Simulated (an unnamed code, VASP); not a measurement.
# MgTe in two plane-wave programs

Wanted: the spread between two codes on one cell, functional and k mesh. The cell is taken from a series of runs on this material, whose earlier steps may have relaxed, scaled, displaced or heated it; both programs get it as it stands.

Main program and level: unnamed code; plane waves, with VASP 6.6.1 beside it; LDA.

**1. Starting point**

Symmetry: I4/mmm, No. 139, tetragonal system. Conventional cell: a = 4.134 Å, b = 4.134 Å, c = 5.817 Å, α = 90.00°, β = 90.00°, γ = 90.00°. Nearest to Mg lie 6 Te at 2.91 to 2.92 Å. Nearest to Te lie 6 Mg at 2.91 to 2.92 Å. Farther neighbours and most contacts between anions are not listed.

**2. VASP: single point, LDA**

With cell and atoms fixed, the geometry can't cause a difference; cores, projectors, grids and the points listed under the comparison can.

Lines of VASP's logs that name or quote its potential files are left out.

INCAR reads:

```
SYSTEM = MgTe
PREC = Accurate ; ENCUT = 520
EDIFF = 1E-6 ; ISMEAR = 0
SIGMA = 0.01 ; LREAL = .FALSE.
LASPH = .TRUE. ; NELM = 60
ALGO = Normal ; ISIF = 2
LWAVE = .FALSE. ; LCHARG = .FALSE.
NBANDS = 11
```

POSCAR reads:

```
MgTe
1.0
    0.0000000000      2.9229072283      2.9082926922
    2.9229072283      0.0000000000      2.9082926922
    2.9229072283      2.9229072283      0.0000000000
Mg Te
1 1
Direct
    0.0000000000      0.0000000000      0.0000000000
    0.5000000000      0.5000000000      0.5000000000
```

KPOINTS reads:

```
regular mesh
0
G
  8 8 8
  0 0 0
```

PAW data sets: Mg and Te (LDA family, release 64).

Command:

```sh
> mpirun -np 1 vasp_std > vasp.out
```

Numbers of over 12 decimals in the logs are rounded to 6 here.

What it wrote:

```text
[banner, memory and clock lines left out]
POSCAR found type information on POSCAR MgTe
 POSCAR found :  2 types and       2 ions
 LDA part: xc-table for (Slater(with rela. corr.)+CA(PZ))
 , standard interpolation
 POSCAR, INCAR and KPOINTS ok, starting setup
 FFT: planning ... GRIDC
 FFT: planning ... GRID_SOFT
 FFT: planning ... GRID
 WAVECAR not read
 entering main loop
N       E                     dE             d eps       ncg     rms          rms(c)
DAV:   1     0.205206180272E+02    0.20521E+02   -0.32292E+03  1306   0.569E+02
DAV:   2    -0.623179207082E+01   -0.26752E+02   -0.25523E+02  1624   0.852E+01
DAV:   3    -0.754112729442E+01   -0.13093E+01   -0.13071E+01  1689   0.200E+01
DAV:   4    -0.755432302789E+01   -0.13196E-01   -0.13195E-01  1476   0.242E+00
DAV:   5    -0.755457637702E+01   -0.25335E-03   -0.25335E-03  1606   0.323E-01    0.350E+00
DAV:   6    -0.737610264675E+01    0.17847E+00   -0.24839E-01  1429   0.177E+00    0.230E+00
DAV:   7    -0.733345830714E+01    0.42644E-01   -0.16898E-01  1463   0.149E+00    0.822E-01
DAV:   8    -0.733149020374E+01    0.19681E-02   -0.75104E-03  1439   0.441E-01    0.259E-01
DAV:   9    -0.733143358811E+01    0.56616E-04   -0.36896E-04  1539   0.108E-01    0.761E-02
DAV:  10    -0.733142876823E+01    0.48199E-05   -0.21290E-05  1439   0.236E-02    0.354E-02
DAV:  11    -0.733142785765E+01    0.91059E-06   -0.55960E-06  1502   0.969E-03
   1 F= -.73314279E+01 E0= -.73314279E+01  d E =-.787559E-43
```

OUTCAR, selected parts (step 2):

```text
 ion  position               nearest neighbor table
   1  0.000  0.000  0.000-   2 2.91   2 2.91   2 2.92   2 2.92   2 2.92   2 2.92
   2  0.500  0.500  0.500-   1 2.91   1 2.91   1 2.92   1 2.92   1 2.92   1 2.92

----------------------------------------------------------------------------------------

  volume of cell :      49.6933

  direct lattice vectors                    reciprocal lattice vectors
     0.000000000  2.922907228  2.908292692    -0.171062562  0.171062562  0.171922173
     2.922907228  0.000000000  2.908292692     0.171062562 -0.171062562  0.171922173
     2.922907228  2.922907228  0.000000000     0.171062562  0.171062562 -0.171922173

 Following reciprocal coordinates:
            Coordinates               Weight
  0.000000  0.000000  0.000000      1.000000
  0.125000  0.000000  0.000000      8.000000
  0.250000  0.000000  0.000000      8.000000
  0.375000  0.000000  0.000000      8.000000
  0.500000  0.000000  0.000000      4.000000
  0.125000  0.125000  0.000000      2.000000
  0.250000  0.125000  0.000000      8.000000
  0.375000  0.125000  0.000000      8.000000
  0.500000  0.125000  0.000000      8.000000
 -0.375000  0.125000  0.000000      8.000000
 -0.250000  0.125000  0.000000      8.000000
 -0.125000  0.125000  0.000000      4.000000
  0.250000  0.250000  0.000000      2.000000
  0.375000  0.250000  0.000000      8.000000
  0.500000  0.250000  0.000000      8.000000
 -0.375000  0.250000  0.000000      8.000000
 -0.250000  0.250000  0.000000      4.000000
  0.375000  0.375000  0.000000      2.000000
  0.500000  0.375000  0.000000      8.000000
 -0.375000  0.375000  0.000000      4.000000
  0.500000  0.500000  0.000000      1.000000
  0.125000  0.000000  0.125000      4.000000
  0.250000  0.000000  0.125000     16.000000
  0.375000 -0.000000  0.125000     16.000000
 [... further k-points ...]
   k-points           NKPTS =     59   k-points in BZ     NKDIM =     59   number of bands    NBANDS=     11
[...]
k-point     8 :       0.3750    0.1250    0.0000
  band No.  band energies     occupation
      1      -5.8394      2.00000
      2       0.8934      2.00000
      3       4.0002      2.00000
      4       4.0674      2.00000
      5       8.3304      0.00000
      6       9.5664      0.00000
      7      10.6433      0.00000
      8      11.4983      0.00000
      9      12.7611      0.00000
     10      14.8995      0.00000
     11      15.0835      0.00000

 k-point     9 :       0.5000    0.1250    0.0000
  band No.  band energies     occupation
      1      -5.4843      2.00000
      2       0.0344      2.00000
      3       3.6424      2.00000
      4       4.1159      2.00000
      5       8.2286      0.00000
      6       9.3672      0.00000
      7       9.9938      0.00000
      8      12.5519      0.00000
      9      13.4032      0.00000
     10      15.9124      0.00000
     11      16.2522      0.00000

 k-point    10 :      -0.3750    0.1250    0.0000
  band No.  band energies     occupation
      1      -5.5718      2.00000
      2       0.2311      2.00000
      3       3.4649      2.00000
      4       4.3661      2.00000
      5       8.5578      0.00000
      6       9.3550      0.00000
      7       9.7422      0.00000
      8      12.6776      0.00000
      9      13.8471      0.00000
     10      14.1189      0.00000
     11      15.8239      0.00000

 [... further k-points ...]

------------------------ aborting loop because EDIFF is reached ----------------------------------------

  FORCE on cell =-STRESS in cart. coord.  units (eV):
  Direction    XX          YY          ZZ          XY          YZ          ZX
  --------------------------------------------------------------------------------------
  augment   -27.16177   -27.16177   -27.17049    -0.00001    -0.00001    -0.00001
  -------------------------------------------------------------------------------------
  Total        0.0061710      0.0061710      0.1344044      0.0000000     -0.0000000      0.0000000
  in kB        0.1989613      0.1989613      4.3333723      0.0000000     -0.0000000      0.0000000
  external PRESSURE =       1.5770983 kB  Pullay stress =       0.0000000 kB

 VOLUME and BASIS-vectors are now :
 -----------------------------------------------------------------------------
  energy-cutoff  :      520.00
  volume of cell :       49.69
      direct lattice vectors                 reciprocal lattice vectors
     0.000000000  2.922907228  2.908292692    -0.171062562  0.171062562  0.171922173
     2.922907228  0.000000000  2.908292692     0.171062562 -0.171062562  0.171922173
     2.922907228  2.922907228  0.000000000     0.171062562  0.171062562 -0.171922173

 POSITION                                       TOTAL-FORCE (eV/Angst)
 -----------------------------------------------------------------------------------
      0.00000      0.00000      0.00000         0.000000     -0.000000      0.000000
      2.92291      2.92291      2.90829         0.000000      0.000000     -0.000000
 -----------------------------------------------------------------------------------
    total drift:                               -0.000000     -0.000000      0.000000

  FREE ENERGIE OF THE ION-ELECTRON SYSTEM (eV)
  ---------------------------------------------------
  free  energy   TOTEN  =        -7.3314278576 eV

  energy  without entropy=       -7.3314278576  energy(sigma->0) =       -7.33142786

[... 14 further parts left out ...]
```

The run ends at a pressure of 0.16 GPa.

**3. The unnamed code: single point, LDA**

The unnamed code runs on its default PAW (the set named soft_2) files.

The same cell, functional (in two slightly different forms), mesh and smearing now go to the unnamed code, which takes its cutoff from its data sets.

input.yaml reads:

```yaml
crystal:
  lattice:
    - [0.0, 2.9229072283, 2.9082926922]
    - [2.9229072283, 0.0, 2.9082926922]
    - [2.9229072283, 2.9229072283, 0.0]
  atoms:
    - { symbol: Mg, position: [0.0, 0.0, 0.0] }
    - { symbol: Te, position: [0.5, 0.5, 0.5] }
kpoints:
  mp_grid: { grid: [8, 8, 8] }
hamiltonian:
  xc: lda
scf:
  occupations: { method: gaussian, width: 0.01 }
  n_extra_bands: 6
output:
  forces: true
  stress: true
  eigenvalues: true
  eigenstates:
    kpoints:
      - [0.0, 0.5, 0.5]
      - [0.5, 0.0, 0.5]
      - [0.5, 0.5, 0.0]
      - [0.0, -0.064499168, 0.064499168]
      - [-0.064499168, 0.0, 0.064499168]
      - [-0.064499168, 0.064499168, 0.0]
      - [-0.064499168, -0.128998337, -0.064499168]
      - [-0.064499168, -0.064499168, -0.128998337]
      - [-0.128998337, -0.064499168, -0.064499168]
  write_potential: true
  volumetric_format: npy
```

Command:

```sh
> dft run input.yaml --threads 2 --pin off --max-ram 5120MiB --backend cpu --events-out ev --progress --plain --runs-dir out
```

What it wrote:

```text
scf.n_extra_bands = 6 over 13 filled bands (N_el = 26.0): the run solves 19 bands
Engine: dft, x86_64-unknown-linux-gnu
Pseudopotentials: kind: paw
Pseudopotential: Mg, paw, valence charge 10, recommended cutoff 420 eV (normal), Mg.paw
Pseudopotential: Te, paw, valence charge 16, recommended cutoff 420 eV (normal), Te.paw
Functional definition: SPW92
  exchange = slater_x
  correlation = pw_c
Crystal: 2 atoms, lattice volume = 49.693 Å³
Basis set: ecut = 420 eV, 941 PW (Γ)
Bands: 19, of which v1, the nominal top of the filled ones, is band 13 counted from 1 (12 counted from 0)
Symmetry: 16 space group operations
Space group: I4/mmm (ITA 139), of the structure as read, at distance tolerance 3.7e-5 Å
k-points: 59 of 512
Non-local potential: Mg, projectors of the file, l = 0: 3, l = 1: 2, l = 2: 1
Non-local potential: Te, projectors of the file, l = 0: 2, l = 1: 2, l = 2: 2, l = 3: 2
PAW form: soft (Blöchl's): semilocal exchange-correlation on the pseudo side does not see the compensation charge
PAW frozen core: Mg, regenerated for the run's functional, and the local potential with it (the file was generated under x = pbe(κ = 0.804, μ = 0.219515), c = pbe(β = 0.066725))
PAW frozen core: Te, regenerated for the run's functional, and the local potential with it (the file was generated under x = pbe(κ = 0.804, μ = 0.219515), c = pbe(β = 0.066725))
PAW one-centre angular grid: Mg, 110 points (default); XC on 64 Gauss nodes
PAW one-centre angular grid: Te, 590 points (default); XC on 64 Gauss nodes
Initial density: superposition of atomic densities (neutral atoms: chi_scale 0, normalization atom), corrected by the library's trained network
Initial wavefunctions: pseudopotential atomic-orbital guess
Functional: x = slater, c = lda
SCF iter   1: F=—  HF=-8730.503573 eV  |F-HF|=—  |Δ(HF+E_count)|=         —  Δρ=5.49e-3  dr2=5.05e-3  ethr=1.77e-3  ⟨swp⟩=6.1  Hψ=5831  notcnv=0
preconditioner: auto → none  [insulator: Δε(μ)=0.358 eV  Ē_g=11.176 eV  σ=0.010 eV  W_gap=1.00  n_scr=14 (ndim 8)  ℏωp=14.9 eV  f_vac=0.000  D(μ)=0.00/eV (n_scr^D=0)  ε∞_Penn≈2.8]
SCF iter   2: F=—  HF=-8730.498058 eV  |F-HF|=—  |Δ(HF+E_count)|=   5.52e-3  Δρ=2.22e-3  dr2=1.04e-3  ethr=1.94e-5  ⟨swp⟩=2.0  Hψ=2626  notcnv=0  defer=89
SCF iter   3: F=—  HF=-8730.497769 eV  |F-HF|=—  |Δ(HF+E_count)|=   2.89e-4  Δρ=4.65e-4  dr2=1.48e-4  ethr=4.00e-6  ⟨swp⟩=2.0  Hψ=2064  notcnv=0  defer=89
SCF iter   4: F=—  HF=-8730.497702 eV  |F-HF|=—  |Δ(HF+E_count)|=   6.71e-5  Δρ=1.75e-4  dr2=7.57e-6  ethr=5.68e-7  ⟨swp⟩=2.0  Hψ=1785  notcnv=0  defer=89
SCF iter   5: F=—  HF=-8730.497702 eV  |F-HF|=—  |Δ(HF+E_count)|=   3.60e-7  Δρ=3.02e-5  dr2=6.19e-7  ethr=2.91e-8  ⟨swp⟩=2.6  Hψ=1772  notcnv=0  defer=89
SCF iter   6: F=-8730.497702 eV  HF=-8730.497702 eV  |F-HF|=1.35e-8  |Δ(HF+E_count)|=   2.70e-7  Δρ=3.94e-6  dr2=9.74e-9  ethr=3.85e-10  ⟨swp⟩=13.1  Hψ=8192  notcnv=0
SCF 1 converged in 6 iterations: F = -8730.497702 eV  dr2 = 9.74e-9
  greatest PAW one-centre occupation: 1.000 electrons in one spin orbital (limit 2), on the Mg atom at site 0 (counted from 0), in its partial waves of l = 0
NSCF: frozen V_eff on 9 k-points
SCF converged after 6 iterations
Free energy (F): -8730.497702 eV
Harris-Foulkes:  -8730.497702 eV  (|F-HF|=1.35e-8)
Internal energy: -8730.497702 eV  (E = F + TS)
E sigma→0 (E₀):  -8730.497702 eV
Fermi energy:    8.349863 eV
--- Per-component energies (eV) ---
  E_band       = -587.536015
  E_kinetic    = 259.942485
  E_local      = -2724.189183  (includes V_loc(G=0)·N_el)
  E_nonlocal   = -207.939109
  E_hartree    = 1320.920237
  E_xc         = -153.823877
  E_vxc        = -143.865634  (∫ρ·V_xc dr)
  E_paw        = -4782.428853  (= ΣΔE_a)
  E_vpaw       = -413.319671  (= ΣTr[D̂ρ^β])
  E_aug_tail   = -0.000190  (compensation charges beyond the density's cutoff)
  E_ewald      = -2443.808352
  E_core_change = 0.829141  (= ΣΔE_core)
  E_smearing   = -0.000000  (= −TS)
  E_closure    = 0.000000  (closes the sum)
  Σ components = -8730.497702   (vs F -8730.497702, Δ=0.00e0)
--- Forces (eV/Å), atoms counted from 1 ---
  atom   1  Mg     0.00000000     0.00000000     0.00000000
  atom   2  Te     0.00000000    -0.00000000    -0.00000000
  max |Σ_I F_I| component: 2.83e-29 eV/Å
--- Stress (GPa, compression-positive) ---
        0.139600       0.000000      -0.000000
        0.000000       0.139600      -0.000000
       -0.000000      -0.000000       0.547119
  P = ⅓ Tr σ = 0.2754 GPa (2.754 kbar)
--- Band table (eV; the first three rows and the last of 59) ---
  k-point 0: bands = [... 9 lower, -3.6507, 8.1381, 8.1685, 8.1685, 10.5262, 14.1530, 14.1530, 14.1956, ... 2 higher]
  k-point 1: bands = [... 9 lower, -3.5103, 6.8818, 8.0507, 8.0635, 11.4071, 14.0163, 14.3342, 14.3749, ... 2 higher]
  k-point 2: bands = [... 9 lower, -3.1256, 5.0342, 7.8418, 7.8436, 11.6509, 13.5399, 13.5953, 14.8645, ... 2 higher]
  k-point 58: bands = [... 9 lower, -2.0063, 3.7785, 6.1857, 6.1857, 8.5311, 11.0786, 18.4596, 18.4596, ... 2 higher]
```

It took 1.5 s on 2 threads of Intel Xeon Platinum 8375C at 2.90GHz (Ice Lake), shared host; peak memory 0.4 GiB.

The run ends at a pressure of 0.28 GPa.

**4. Comparison**

Known differences besides the potentials themselves: the two LDA forms differ slightly; the data sets hold 26 valence electrons in the unnamed code (on its default PAW (the set named soft_2) files) and 8 in VASP; the cutoff is 420 eV in the unnamed code and 520 eV in VASP; VASP's log shows a relativistic correction to its local exchange, the unnamed code's none. Total energies have different zeros and are not compared.

The two programs side by side:

```
              quantity  unnamed  VASP  difference
        pressure (GPa)    0.28   0.16       +0.12
gap on the k mesh (eV)   0.363  0.345      +0.018
```

A gap on the mesh is an upper bound, since the band edges may lie between its points.

**5. What came out**

```
difference in gap on the k mesh (single point, LDA) : 0.018 eV
```

What this shows: The difference in gap on the k mesh is 0.018 eV (single point, LDA), within the 0.08 eV picked in this series as the mark of a large difference. The data sets hold unlike numbers of valence electrons (26 in the unnamed code and 8 in VASP), so part of the differences may come from the potentials. Such differences can come from data sets, numerical settings and the points named under the comparisons, not from the functional's error against experiment.

[Lines on the potential files, build, host, timing and source positions are cut from VASP's logs without a mark.]

[Logs are printed without paths, hosts, clocks, repeated set-up lines and the standing remarks that a program may print on its own settings, such as how far it seeks lower states.]

[Hosts, paths, dates, database ids (printed as entryN), source tags and the programs' standing remarks are cut or masked in the printed files.]

[VASP runs that did not converge can be left out without a line of their own.]
